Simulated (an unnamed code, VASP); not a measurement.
## Cross-check of GaP between VASP and the unnamed code

Aim: how closely do two programs agree when they are given the same cell, functional and k mesh? The cell is taken from a series of runs on this material, whose earlier steps may have relaxed, scaled, displaced or heated it; both programs get it as it stands.

Calculated with the unnamed code; plane waves, with VASP 6.6.1 beside it; HF with an exact-exchange share of 1.

## 1. Starting point

Symmetry: F-43m, No. 216, cubic system. The conventional cell has a = 5.451 Å, b = 5.451 Å, c = 5.451 Å, α = 90.00°, β = 90.00°, γ = 90.00°. Ga has 4 P at 2.36 Å nearest. Nearest to P lie 4 Ga at 2.36 Å. Farther neighbours are not listed.

Coordinates:

```cif
data_structure
_symmetry_space_group_name_H-M 'F-43m'
_symmetry_Int_Tables_number 216
_cell_length_a 5.4505
_cell_length_b 5.4505
_cell_length_c 5.4505
_cell_angle_alpha 90.000
_cell_angle_beta 90.000
_cell_angle_gamma 90.000
_cell_volume 161.92
loop_
_atom_site_label
_atom_site_type_symbol
_atom_site_symmetry_multiplicity
_atom_site_Wyckoff_symbol
_atom_site_fract_x
_atom_site_fract_y
_atom_site_fract_z
_atom_site_occupancy
Ga1 Ga 4 a 0.00000 0.00000 0.00000 1
P1 P 4 d 0.25000 0.25000 0.75000 1
```

## 2. The unnamed code: G0W0 gap, HF with an exact-exchange share of 1

The unnamed code runs on its PAW soft_1 files.

Quasiparticle shifts depend on high empty states and on the cores, so they are the hardest test of two PAW sets.

File input.yaml:

```yaml
crystal:
  lattice:
    - [0.0, 2.72525, 2.72525]
    - [2.72525, 0.0, 2.72525]
    - [2.72525, 2.72525, 0.0]
  atoms:
    - { symbol: Ga, position: [0.0, 0.0, 0.0] }
    - { symbol: P, position: [0.25, 0.25, 0.25] }
kpoints:
  mp_grid: { grid: [6, 6, 6] }
hamiltonian:
  xc: hf
  pseudopotentials: { kind: paw, paw: { folder: soft_1 } }
scf:
  occupations: { method: fixed }
gw:
  n_empty_bands: 168
  ecut_chi: 150.0
  qp_bands: [v2, c2]
  qp_kpoints: band_edges
  screening: { model: contour_deformation }
```

On the command line:

```
$ dft run input.yaml --threads 3 --pin off --max-ram 92160MiB --backend cuda --events-out ev --progress --plain --runs-dir out --devices 1 --max-vram 13GiB
```

Numbers of over 12 decimals in the logs are rounded to 6 here.

Log:

```text
GPUs: using 1 of 1 available (devices: 1).
Engine: dft, x86_64-unknown-linux-gnu
Pseudopotentials: kind: paw
Pseudopotential: Ga, paw, valence charge 13, recommended cutoff 420 eV (normal), soft_1/Ga.paw
Pseudopotential: P, paw, valence charge 5, recommended cutoff 420 eV (normal), soft_1/P.paw
Functional definition: HF
  exchange = exact_x
  correlation = 0
davidson cushion auto → on  (no smearing: the cushion is to keep the highest requested band from converging to the state above it; pin scf.eigensolver.cushion to override)
device memory: the entry about to start is reckoned to put 0.4 GiB on a device that reports 65.8 GiB free (of which the cap on the GPU budget leaves the run 13.0 GiB)
GPU FFT provider: cuFFT
GPU libraries: cuBLAS 13.8.2, cuFFT 12.4.0, cuSOLVER 12.3.4
Crystal: 2 atoms, lattice volume = 40.481 Å³
Basis set: ecut = 420 eV, 749 PW (Γ)
Bands: 13, of which v1, the nominal top of the filled ones, is band 9 counted from 1 (8 counted from 0)
Symmetry: 24 space group operations
Space group: F-43m (ITA 216), of the structure as read, at distance tolerance 3.4e-5 Å
k-points: 16 of 216 (time reversal used)
Non-local potential: Ga, projectors of the file, l = 0: 2, l = 1: 2, l = 2: 3, l = 3: 1
Non-local potential: P, projectors of the file, l = 0: 2, l = 1: 2, l = 2: 1
PAW form: soft (Blöchl's): semilocal exchange-correlation on the pseudo side does not see the compensation charge
PAW frozen core: Ga, regenerated for the run's functional, and the local potential with it (the file was generated under x = pbe(κ = 0.804, μ = 0.219515), c = pbe(β = 0.066725))
PAW frozen core: P, regenerated for the run's functional, and the local potential with it (the file was generated under x = pbe(κ = 0.804, μ = 0.219515), c = pbe(β = 0.066725))
PAW one-centre angular grid: Ga, 590 points (default); XC on 64 Gauss nodes
PAW one-centre angular grid: P, 110 points (default); XC on 64 Gauss nodes
Initial density: superposition of atomic densities (chi_scale 0.1, normalization cell, long waves kept (reshape's long-wave potential 0.00 eV rms))
Initial wavefunctions: pseudopotential atomic-orbital guess
GPU buffer pool allocated for 19683 grid points (all kernels)
GPU transforms: local potential and band sums: pruned to the plane-wave sphere, on 25×25×25
Functional: x = pbe(κ = 0.804, μ = 0.219515), c = none, warm-up for x = 0 pbe(κ = 0.804, μ = 0.219515) + 1 exact, c = none
SCF iter   1: F=—  HF=-4482.597011 eV  |F-HF|=—  |Δ(HF+E_count)|=         —  Δρ=4.37e-2  dr2=7.90e-1  ethr=1.00e-1  ⟨swp⟩=5.1  Hψ=700  notcnv=0
preconditioner: auto → none  [insulator: Δε(μ)=1.916 eV  Ē_g=15.230 eV  n_scr=14 (ndim 8)  ℏωp=24.8 eV  f_vac=0.000]
SCF iter   2: F=—  HF=-4482.472008 eV  |F-HF|=—  |Δ(HF+E_count)|=   1.25e-1  Δρ=2.32e-2  dr2=1.31e-1  ethr=4.39e-3  ⟨swp⟩=3.3  Hψ=578  notcnv=0
SCF iter   3: F=—  HF=-4482.470342 eV  |F-HF|=—  |Δ(HF+E_count)|=   1.67e-3  Δρ=8.25e-3  dr2=1.73e-2  ethr=7.27e-4  ⟨swp⟩=3.1  Hψ=588  notcnv=0
iter 4 solved again at ethr=7.70e-6 eV; its pass at ethr=9.63e-5 eV (dr2=1.39e-3 eV) is discarded
SCF iter   4: F=—  HF=-4482.470107 eV  |F-HF|=—  |Δ(HF+E_count)|=   2.35e-4  Δρ=3.07e-3  dr2=1.36e-3  ethr=7.70e-6  ⟨swp⟩=2.2  Hψ=1112  notcnv=0
SCF iter   5: F=-4482.469790 eV  HF=-4482.469796 eV  |F-HF|=6.03e-6  |Δ(HF+E_count)|=   3.11e-4  Δρ=5.15e-4  dr2=6.06e-5  ethr=7.54e-6  ⟨swp⟩=3.0  Hψ=561  notcnv=0
SCF 1 stopped early in 5 iterations: F = -4482.469790 eV  dr2 = 6.06e-5
  greatest PAW one-centre occupation: 0.994 electrons in one spin orbital (limit 2), on the Ga atom at site 0 (counted from 0), in its partial waves of l = 2
device memory: the entry about to start is reckoned to put 1.1 GiB on a device that reports 66.6 GiB free (of which the cap on the GPU budget leaves the run 13.0 GiB)
GPU FFT provider: cuFFT
GPU libraries: cuBLAS 13.8.2, cuFFT 12.4.0, cuSOLVER 12.3.4
Initial density: handed on by an earlier stage of this run
Initial wavefunctions: those handed on with the density
GPU buffer pool allocated for 19683 grid points (all kernels)
GPU transforms: local potential and band sums: pruned to the plane-wave sphere, on 25×25×25
Functional: x = 0 pbe(κ = 0.804, μ = 0.219515) + 1 exact, c = none
Exchange kernel: α = 1.0000, full range, Wigner–Seitz truncation, v(0) = 14713.4324 eV·Å³, q-mesh 6×6×6, nearest image of the exchange supercell L = 23.12 Å, pair-density grid 18×18×18, without the augmentation charges, whose exchange is taken in its separable form by FFT convolution over the k-point mesh (sized by the pseudopotential files, 24×24×24 at the most), smooth part of the exact exchange by density-matrix convolution in up to 2.52 GiB of GPU memory as planned if the GPU has room (build and FFT work areas not counted)
Frozen-core exchange: fock
SCF iter   1: F=—  HF=-4488.123014 eV  |F-HF|=—  |Δ(HF+E_count)|=         —  Δρ=3.63e-2  dr2=2.12e-1  ethr=3.36e-6  ⟨swp⟩=7.4  Hψ=1322  notcnv=0
[...]
Frozen-core exchange: fock
SCF iter   1: F=—  HF=-4488.370138 eV  |F-HF|=—  |Δ(HF+E_count)|=         —  Δρ=1.15e-4  dr2=7.28e-6  ethr=2.21e-6  ⟨swp⟩=3.4  Hψ=552  notcnv=0
preconditioner: auto → none  [insulator: Δε(μ)=7.609 eV  Ē_g=29.263 eV  n_scr=14 (ndim 8)  ℏωp=24.8 eV  f_vac=0.018]
[...]
NSCF: frozen V_eff on 1 k-points
device memory: the entry about to start is reckoned to put 0.3 GiB on a device that reports 62.4 GiB free (of which the cap on the GPU budget leaves the run 13.0 GiB)
NSCF: frozen V_eff on 1 k-points
hybrid SCF converged: 3 outer / 15 inner (+5 warm-up), last move |dexx| = 1.13e-5 eV, tail = 8.93e-7 eV
Stability not checked: this state was not tested for a lower state beside it, because the functional holds exact exchange (a hybrid, or Hartree-Fock), whose exchange loop this test does not read (fock_operator; see scf.lower_state_search)
Free energy (F): -4488.370141 eV
Frozen-core exchange: fock
Harris-Foulkes:  -4488.370141 eV  (|F-HF|=5.86e-9)
Internal energy: -4488.370141 eV  (E = F + TS)
E sigma→0 (E₀):  -4488.370141 eV
Fermi energy:    5.001549 eV
--- Per-component energies (eV) ---
  E_band       = -213.985467
  E_kinetic    = 178.988148
  E_local      = -1679.794158  (includes V_loc(G=0)·N_el)
  E_nonlocal   = -64.051075
  E_hartree    = 1034.491749
  E_xc         = 0.000000
  E_vxc        = 0.000000  (∫ρ·V_xc dr)
  E_exx        = -257.676002  (= α·E_x^exact, valence–valence)
  E_paw        = -2387.611361  (= ΣΔE_a)
  E_vpaw       = -202.764448  (= ΣTr[D̂ρ^β])
  E_aug_tail   = -0.000240  (compensation charges beyond the density's cutoff)
  E_ewald      = -1312.644944
  E_core_change = -0.072257  (= ΣΔE_core)
  E_smearing   = -0.000000  (= −TS)
  E_closure    = 0.000000  (closes the sum)
  Σ components = -4488.370141   (vs F -4488.370141, Δ=-9.09e-13)
--- Band table (eV; the first three rows and the last of 16) ---
  k-point 0: bands = [... 5 lower, -12.5718, 5.0015, 5.0015, 5.0015, 14.1016, 15.7615]
  k-point 1: bands = [... 5 lower, -12.1042, 2.1328, 4.5513, 4.5513, 14.4437, 16.4629]
  k-point 2: bands = [... 5 lower, -10.8509, -1.9321, 3.8270, 3.8270, 13.6951, 16.8372]
  k-point 15: bands = [... 5 lower, -8.5980, -3.7232, 0.5120, 0.7667, 14.8274, 15.5595]
  guard bands above this table: 2 of the run's 13 bands. The solve was not asked for them (output.publish_guard_bands: true or output.eigenvalues: true publishes all)
--- G₀W₀: contour deformation, 5 samples at zero and on the imaginary axis and 2 off it, 216 q-points, 168 empty bands' worth ---
  eigenvalues of the whole cell's RPA ε∞ on this k-mesh (on a slab, of 1 + 4πα/V) = 3.5127, 3.5127, 3.5127; static W/v taken at q = 0 is 0.284683
  bands read: the sum over 177 bands ends inside a degenerate multiplet in 2 slots, whose members it reads at an even weight; the widest, k=0: bands 177 to 179 (counted from 1) at 1/3 each
  gw.qp_kpoints: band_edges: 10 of 16 stored k-points solved, in 2 passes; an edge of the gap read off the rows below is read off those points alone
    valence top: of the k-points left out ik 7 came nearest to being solved in a further pass, in band 9 (counted from 1, as in the quasiparticle table): it holds the edge there only if its correction is more favourable than any solved in that band by at least 1.063 eV; those differ by 0.475 eV
    conduction bottom: of the k-points left out ik 11 came nearest to being solved in a further pass, in band 10 (counted from 1, as in the quasiparticle table): it holds the edge there only if its correction is more favourable than any solved in that band by at least 0.876 eV; those differ by 0.446 eV
    ik  band        ε_KS         Σx   Σc(E_QP)       V_xc       Z   E_QP_lin       E_QP  E_QP is
     0     8      5.0015   -17.0405     0.9433   -17.0031  0.8741     5.9052     5.9075  root
     0     9      5.0015   -17.0405     0.9433   -17.0031  0.8741     5.9052     5.9075  root
     0    10     14.1016    -8.9546    -3.3548    -8.9902  0.8773    10.8161    10.7824  root
     0    11     15.7615    -6.7513    -3.2109    -6.7731  0.8785    12.6049    12.5724  root
     1     8      4.5513   -16.8580     0.9884   -16.8239  0.8732     5.5029     5.5056  root
     1     9      4.5513   -16.8580     0.9884   -16.8239  0.8732     5.5029     5.5056  root
     1    10     14.4437    -7.9315    -3.2482    -7.9609  0.8791    11.2565    11.2249  root
     1    11     16.4629    -6.7874    -3.2952    -6.8038  0.8759    13.2204    13.1841  root
     2     8      3.8270   -16.6823     1.0810   -16.6535  0.8714     4.8756     4.8791  root
     2     9      3.8270   -16.6823     1.0810   -16.6535  0.8714     4.8756     4.8791  root
     2    10     13.6951    -7.9487    -3.1452    -7.9793  0.8813    10.6088    10.5805  root
     2    11     16.8372    -6.3569    -3.3106    -6.3702  0.8759    13.5777    13.5399  root
     3     8      3.5300   -16.6377     1.1233   -16.6074  0.8706     4.6192     4.6230  root
     3     9      3.5300   -16.6377     1.1233   -16.6074  0.8706     4.6192     4.6230  root
     3    10     13.4031    -8.0724    -3.1135    -8.1021  0.8819    10.3466    10.3193  root
     3    11     16.6389    -6.1475    -3.2714    -6.1615  0.8773    13.4179    13.3815  root
     4     8      3.7569   -16.5287     1.0749   -16.5008  0.8716     4.8004     4.8039  root
     4     9      3.7569   -16.5287     1.0749   -16.5008  0.8716     4.8004     4.8039  root
     4    10     14.4088    -6.5502    -3.0964    -6.5744  0.8823    11.3650    11.3365  root
     4    11     16.0008    -8.1893    -3.4386    -8.2067  0.8728    12.6196    12.5796  root
     5     8      2.8342   -16.3722     1.1672   -16.3515  0.8693     3.9763     3.9807  root
     5     9      2.9814   -16.3789     1.1808   -16.3554  0.8694     4.1341     4.1386  root
     5    10     14.3606    -6.8492    -3.0979    -6.8699  0.8816    11.3123    11.2835  root
     5    11     16.5469    -7.1651    -3.4380    -7.1760  0.8726    13.1616    13.1198  root
[...]
10     8      0.6639   -15.7952     1.4751   -15.7847  0.8619     2.1196     2.1284  root
    10     9      1.8323   -16.1893     1.3426   -16.1677  0.8657     3.1469     3.1534  root
    10    10     13.2809    -6.1848    -2.9807    -6.2056  0.8852    10.3468    10.3211  root
    10    11     15.2093    -6.4824    -3.1886    -6.4922  0.8790    12.0636    12.0305  root
    12     8      1.4062   -16.1242     1.4039   -16.1017  0.8642     2.7802     2.7876  root
    12     9      1.4062   -16.1242     1.4039   -16.1017  0.8642     2.7802     2.7876  root
    12    10     12.6099    -5.8066    -2.9034    -5.8276  0.8872     9.7516     9.7276  root
    12    11     13.1807    -6.6747    -2.9914    -6.6956  0.8847    10.2355    10.2102  root
```

Elapsed: 33 s, on 1 × NVIDIA H100 80GB HBM3 (shared by up to 6 runs) with 3 threads of AMD EPYC 7R13 (Zen 3), shared host; peak memory 1.4 GiB.

[end of part 1 of 2]

[Lines on the potential files, build, host, timing and source positions are cut from VASP's logs without a mark.]

[Logs are printed without paths, hosts, clocks, repeated set-up lines and the standing remarks that a program may print on its own settings, such as how far it seeks lower states.]

[Hosts, paths, dates, database ids (printed as entryN), source tags and the programs' standing remarks are cut or masked in the printed files.]

[VASP runs that did not converge can be left out without a line of their own.]
